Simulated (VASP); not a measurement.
# YSe (Fm-3m) in VASP: a series of runs

The runs below take YSe through single point, with PBEsol.

Program: VASP 6.6.1. These are calculated values, not measurements. Logs are shortened: lines on timing, memory, paths and dates and some standing lists are left out, and cuts for length are marked.

## Step 1: The cell of the first run

It takes space group Fm-3m (No. 225, cubic). The conventional cell has a = 5.703 Å, b = 5.703 Å, c = 5.703 Å, α = 90.00°, β = 90.00°, γ = 90.00°. Within 3.8 Å of Y (site symmetry m-3m) lie 6 Se at 2.85 Å. Within 3.8 Å of Se (site symmetry m-3m) lie 6 Y at 2.85 Å.

## Step 2: Single point, PBEsol

INCAR

```
SYSTEM = YSe
PREC = Accurate
ENCUT = 500
EDIFF = 1E-6
ISMEAR = 1
SIGMA = 0.1
LREAL = .False.
LASPH = .True.
NELM = 120
ALGO = Normal
ISIF = 2
LWAVE = .False.
LCHARG = .True.
GGA = PS
LELF = .True.
LVHAR = .True.
NBANDS = 16
GGA_COMPAT = .False.
```

KPOINTS

```
regular mesh
0
Gamma
  10 10 10
  0 0 0
```

POSCAR

```
YSe
1.0
    4.0326300000      0.0000000000      0.0000000000
    2.0163150000      3.4923600241      0.0000000000
    2.0163150000      1.1641200080      3.2926286071
Y Se
1 1
Direct
    0.5000000000      0.5000000000      0.5000000000
    0.0000000000      0.0000000000      0.0000000000
```

Potentials or basis: VASP PAW PBE potentials, release 64 (Y_sv, Se).

Started as:

```bash
$ cat potpaw_PBE.64/Y_sv/POTCAR potpaw_PBE.64/Se/POTCAR > POTCAR
$ mpirun -np 1 vasp_std > vasp.out
```

OUTCAR:

```text
SYSTEM = YSe
   PREC = Accurate
   ENCUT = 500
   EDIFF = 1E-6
   ISMEAR = 1
   LREAL = .False.
   LASPH = .True.
   NELM = 120
   ISIF = 2
   GGA = PS

 ion  position               nearest neighbor table
   1  0.500  0.500  0.500-   2 2.85   2 2.85   2 2.85   2 2.85   2 2.85   2 2.85
   2  0.000  0.000  0.000-   1 2.85   1 2.85   1 2.85   1 2.85   1 2.85   1 2.85

  LATTYP: Found a face centered cubic cell.
 ALAT       =     5.7030000381

  Lattice vectors:

 A1 = (   4.0326300000,   0.0000000000,   0.0000000000)
 A2 = (   2.0163150000,   3.4923600241,   0.0000000000)
 A3 = (   2.0163150000,   1.1641200080,   3.2926286071)

Analysis of symmetry for initial positions (statically):
=====================================================================
 Subroutine PRICEL returns:
 Original cell was already a primitive cell.

 Routine SETGRP: Setting up the symmetry group for a
 face centered cubic supercell.

 Subroutine GETGRP returns: Found 48 space group operations
 (whereof 48 operations were pure point group operations)
 out of a pool of 48 trial point group operations.

The static configuration has the point symmetry O_h .

Analysis of symmetry for dynamics (positions and initial velocities):
=====================================================================
 Subroutine PRICEL returns:
 Original cell was already a primitive cell.

 Routine SETGRP: Setting up the symmetry group for a
 face centered cubic supercell.

 Subroutine GETGRP returns: Found 48 space group operations
 (whereof 48 operations were pure point group operations)
 out of a pool of 48 trial point group operations.

The dynamic configuration has the point symmetry O_h .

 Subroutine INISYM returns: Found 48 space group operations
 (whereof 48 operations are pure point group operations),
 and found     1 'primitive' translations

----------------------------------------------------------------------------------------

                                     Primitive cell

  volume of cell :      46.3714

  direct lattice vectors                    reciprocal lattice vectors
     4.032630000  0.000000000  0.000000000     0.247977127 -0.143169661 -0.101236238
     2.016315000  3.492360024  0.000000000     0.000000000  0.286339322 -0.101236238
     2.016315000  1.164120008  3.292628607     0.000000000  0.000000000  0.303708714

  length of vectors
     4.032630000  4.032630000  4.032630000     0.303708714  0.303708714  0.303708714

  position of ions in fractional coordinates (direct lattice)
     0.500000000  0.500000000  0.500000000
     0.000000000  0.000000000  0.000000000

  ion indices of the primitive-cell ions
[... 78 lines left out ...]
   NSW    =      0    number of steps for IOM
   IBRION =     -1    ionic relax: 0-MD 1-quasi-New 2-CG
   NFREE  =      0    steps in history (QN), initial steepest desc. (CG)
   ISIF   =      2    stress and relaxation
   ISYM   =      2    0-nonsym 1-usesym 2-fastsym
   POTIM  = 0.5000    time-step for ionic-motion
   TEBEG  =    0.0;   TEEND  =   0.0 temperature during run
   PSTRESS=    0.0 pullay stress
   NELECT =      17.0000    total number of electrons
   NUPDOWN=      -1.0000    fix difference up-down
   EMIN   =  10.00;   EMAX   =-10.00  energy-range for DOS
   EFERMI =   0.00;   METHOD = LEGACY
   ISMEAR =     1;   SIGMA  =   0.10  broadening in eV -4-tet -1-fermi 0-gaus
   EFERMI_NEDOS =   21; number of points for ismear=-14 and -15
   IALGO  =     38    algorithm
   IMIX   =      4    mixing-type and parameters
     AMIX     =   0.40;   BMIX     =  1.00
     AMIX_MAG =   1.60;   BMIX_MAG =  1.00
  volume/ion in A,a.u.               =      23.19       156.46
  Fermi-wavevector in a.u.,A,eV,Ry     =   1.171677  2.214148 18.678433  1.372826
  Thomas-Fermi vector in A             =   2.308117
   LORBIT       =      0    0 simple, 1 ext, 2 COOP (PROOUT), +10 PAW based schemes
   GGA     = PS    functional components
   LHFCALC =     F    Hartree Fock is set to
   AEXX    =    0.0000 exact exchange contribution
   IVDW    =     0    specifies the selected vdW correction
   LEPSILON=     F    determine dielectric tensor
   LRPA    =     F    only Hartree local field effects (RPA)
 non-spin polarized calculation
 Methfessel and Paxton  Order N= 1 SIGMA  =   0.10
  energy-cutoff  :      500.00
  volume of cell :       46.37
 maximum number of plane-waves:      1243
 NGX is ok and might be reduce to    30
   NGX = 15   NGY = 15   NGZ = 15

 number of electron      17.0000002 magnetization

 Free energy of the ion-electron system (eV)
  ---------------------------------------------------
  ext. energy  EPLUGINS =         0.00000000
  ---------------------------------------------------
  free energy    TOTEN  =       -14.38187168 eV

  energy without entropy =      -14.38177161  energy(sigma->0) =      -14.38183832

 E-fermi :   6.0313     XC(G=0): -10.4297

 val. band max:        6.0275210355   @ k =  -0.3000   0.5000   0.2000
 cond. band min:       6.0413062351   @ k =  -0.1000   0.1000  -0.0000
 fundamental gap:      0.0137851996
 Fermi energy:         6.0313041038

 k-point     1 :       0.0000    0.0000    0.0000
  band No.  band energies     occupation
      1     -37.4830      2.00000
      2     -17.4751      2.00000
      3     -17.4751      2.00000
      4     -17.4751      2.00000
      5      -9.2069      2.00000
      6       3.0213      2.00000
[... 433 lines left out ...]
      3     -17.5490      2.00000
      4     -17.5410      2.00000
      5      -8.5257      2.00000
      6       0.1857      2.00000
[... 8 lines left out ...]
     15      13.1849      0.00000
     16      14.5568      0.00000

 [... further k-points ...]

------------------------ aborting loop because EDIFF is reached ----------------------------------------

  FORCE on cell =-STRESS in cart. coord.  units (eV):
  Direction    XX          YY          ZZ          XY          YZ          ZX
  --------------------------------------------------------------------------------------
  -------------------------------------------------------------------------------------
  Total       -0.1568559     -0.1568559     -0.1568559      0.0000000      0.0000000     -0.0000000
  in kB       -5.4195269     -5.4195269     -5.4195269      0.0000000      0.0000000     -0.0000000
  external PRESSURE =      -5.4195269 kB  Pullay stress =       0.0000000 kB

 VOLUME and BASIS-vectors are now :
 -----------------------------------------------------------------------------
  energy-cutoff  :      500.00
  volume of cell :       46.37
      direct lattice vectors                 reciprocal lattice vectors
     4.032630000  0.000000000  0.000000000     0.247977127 -0.143169661 -0.101236238
     2.016315000  3.492360024  0.000000000     0.000000000  0.286339322 -0.101236238
     2.016315000  1.164120008  3.292628607     0.000000000  0.000000000  0.303708714

 POSITION                                       TOTAL-FORCE (eV/Angst)
 -----------------------------------------------------------------------------------
      4.03263      2.32824      1.64631        -0.000000      0.000000      0.000000
      0.00000      0.00000      0.00000         0.000000     -0.000000      0.000000
 -----------------------------------------------------------------------------------
    total drift:                                0.000000      0.000000     -0.000000

  FREE ENERGIE OF THE ION-ELECTRON SYSTEM (eV)
  ---------------------------------------------------
  free  energy   TOTEN  =       -14.3818716792 eV

  energy  without entropy=      -14.3817716057  energy(sigma->0) =      -14.38183832
```

Run time: 41 s. Hardware: 1 thread of Intel Xeon (Emerald Rapids), shared host; peak memory 0.21 GiB.

What came out:

* Free energy: -14.3819 eV
* Pressure: -0.5 GPa
* Band gap on the k mesh: zero (an odd number of electrons rules out a gap without spin polarisation)

Levels at points of the mesh, in eV from the Fermi level:
```
           k point  band 7  band 8  band 9  band 10  band 11  band 12
(0.00, 0.00, 0.00)   -3.01   -3.01   -0.26    -0.26    -0.26     0.54
(0.50, 0.00, 0.00)   -4.93   -4.93    1.69     2.31     2.31     2.40
(0.50, 0.50, 0.00)   -3.89   -3.89   -2.24     1.67     2.49     3.23
```

Caveat: the PAW data sets were made with another functional, which shifts forces and pressure a little; an odd number of electrons without spin polarisation forces a metal; a magnetic or distorted state may lie lower.

## Step 3: Single point, PBEsol, non-collinear spin, zero start, spin-orbit coupling

INCAR

```
ALGO = Normal
EDIFF = 1E-6
ENCUT = 500
GGA = PS
GGA_COMPAT = F
ISIF = 2
ISMEAR = 1
LASPH = T
LCHARG = F
LMAXMIX = 4
LORBIT = 11
LORBMOM = T
LREAL = F
LSORBIT = T
LWAVE = F
MAGMOM = 0 0 0 0 0 0
NBANDS = 29
NELM = 200
PREC = Accurate
SIGMA = 0.1
```

KPOINTS

```
k-points
0
Gamma
  10 10 10
```

POSCAR is that of step 2.

Potentials or basis: VASP PAW PBE potentials, release 64 (Y_sv, Se).

Started as:

```bash
$ cat potpaw_PBE.64/Y_sv/POTCAR potpaw_PBE.64/Se/POTCAR > POTCAR
$ mpirun -np 1 vasp_ncl > vasp.out
```

OUTCAR:

```text
EDIFF = 1E-6
   ENCUT = 500
   GGA = PS
   ISIF = 2
   ISMEAR = 1
   LASPH = T
   LORBIT = 11
   LREAL = F
   LSORBIT = T
   NELM = 200
   PREC = Accurate

 ion  position               nearest neighbor table
   1  0.500  0.500  0.500-   2 2.85   2 2.85   2 2.85   2 2.85   2 2.85   2 2.85
   2  0.000  0.000  0.000-   1 2.85   1 2.85   1 2.85   1 2.85   1 2.85   1 2.85

  LATTYP: Found a face centered cubic cell.
 ALAT       =     5.7030000381

  Lattice vectors:

 A1 = (   4.0326300000,   0.0000000000,   0.0000000000)
 A2 = (   2.0163150000,   3.4923600241,   0.0000000000)
 A3 = (   2.0163150000,   1.1641200080,   3.2926286071)
[... 1066 lines left out ...]
     0.0000000     0.0000000     0.0000000     0.0000000     0.0000000     0.0000000     0.0000000
     0.0000000     0.0000000     0.0000000     0.0000000     0.0000000     0.0000000     0.0000000
     0.0000000     0.0000000     0.0000000     0.0000000     0.0000000     0.0000000     0.0000000
     0.0000000     0.0000000     0.0000000     0.0000000     0.0000000     0.0000000     0.0000000
     0.0000000     0.0000000     0.0000000     0.0000000     0.0000000     0.0000000     0.0000000
     0.0000000     0.0000000     0.0000000     0.0000000     0.0000000     0.0000000     0.0000000

 total charge

# of ion       s       p       d       f       tot
--------------------------------------------------
    1        2.150   6.305   1.115   0.053   9.623
    2        1.430   2.479   0.046   0.000   3.954
--------------------------------------------------
tot          3.579   8.783   1.161   0.053  13.577

 magnetization (x)

# of ion       s       p       d       f       tot
--------------------------------------------------
    1       -0.000   0.000   0.000   0.000   0.000
    2       -0.000   0.000  -0.000   0.000   0.000
--------------------------------------------------
tot         -0.000   0.000   0.000   0.000   0.000

 magnetization (y)

# of ion       s       p       d       f       tot
--------------------------------------------------
    1        0.000   0.000  -0.000   0.000   0.000
    2        0.000   0.000   0.000   0.000   0.000
--------------------------------------------------
tot          0.000   0.000  -0.000   0.000   0.000

 magnetization (z)

# of ion       s       p       d       f       tot
--------------------------------------------------
    1        0.000  -0.000  -0.000  -0.000  -0.000
    2       -0.000  -0.000   0.000   0.000  -0.000
--------------------------------------------------
tot         -0.000  -0.000  -0.000  -0.000  -0.000
```

stdout:

```text
POSCAR found type information on POSCAR Y Se
 POSCAR found :  2 types and       2 ions
 scaLAPACK will be used
 -----------------------------------------------------------------------------
|                                                                             |
|                                                                             |
|     You enforced a specific xc type in the INCAR file but a different       |
|     I HOPE YOU KNOW WHAT YOU ARE DOING!                                     |
|                                                                             |
 -----------------------------------------------------------------------------

 LDA part: xc-table for (Slater+PW92), standard interpolation
 POSCAR, INCAR and KPOINTS ok, starting setup
 FFT: planning ... GRIDC
 FFT: planning ... GRID_SOFT
 FFT: planning ... GRID
 WAVECAR not read
 entering main loop
```

It took 2.6 min on 1 thread of Intel Xeon (Emerald Rapids), shared host; peak memory 0.34 GiB.

What came out:

| Item | Value |
| --- | --- |
| Free energy | -14.4489 eV |
| Pressure | -0.5 GPa |
| Net moment | 0.00 μB per cell |
| Valence electrons inside the program's atomic spheres | Y 9.62; Se 3.95 |

Moments on the atoms (μB; x, y, z):
```
Y   0.00 0.00 0.00
Se  0.00 0.00 0.00
```

Caveat: the PAW data sets were made with another functional, which shifts forces and pressure a little.
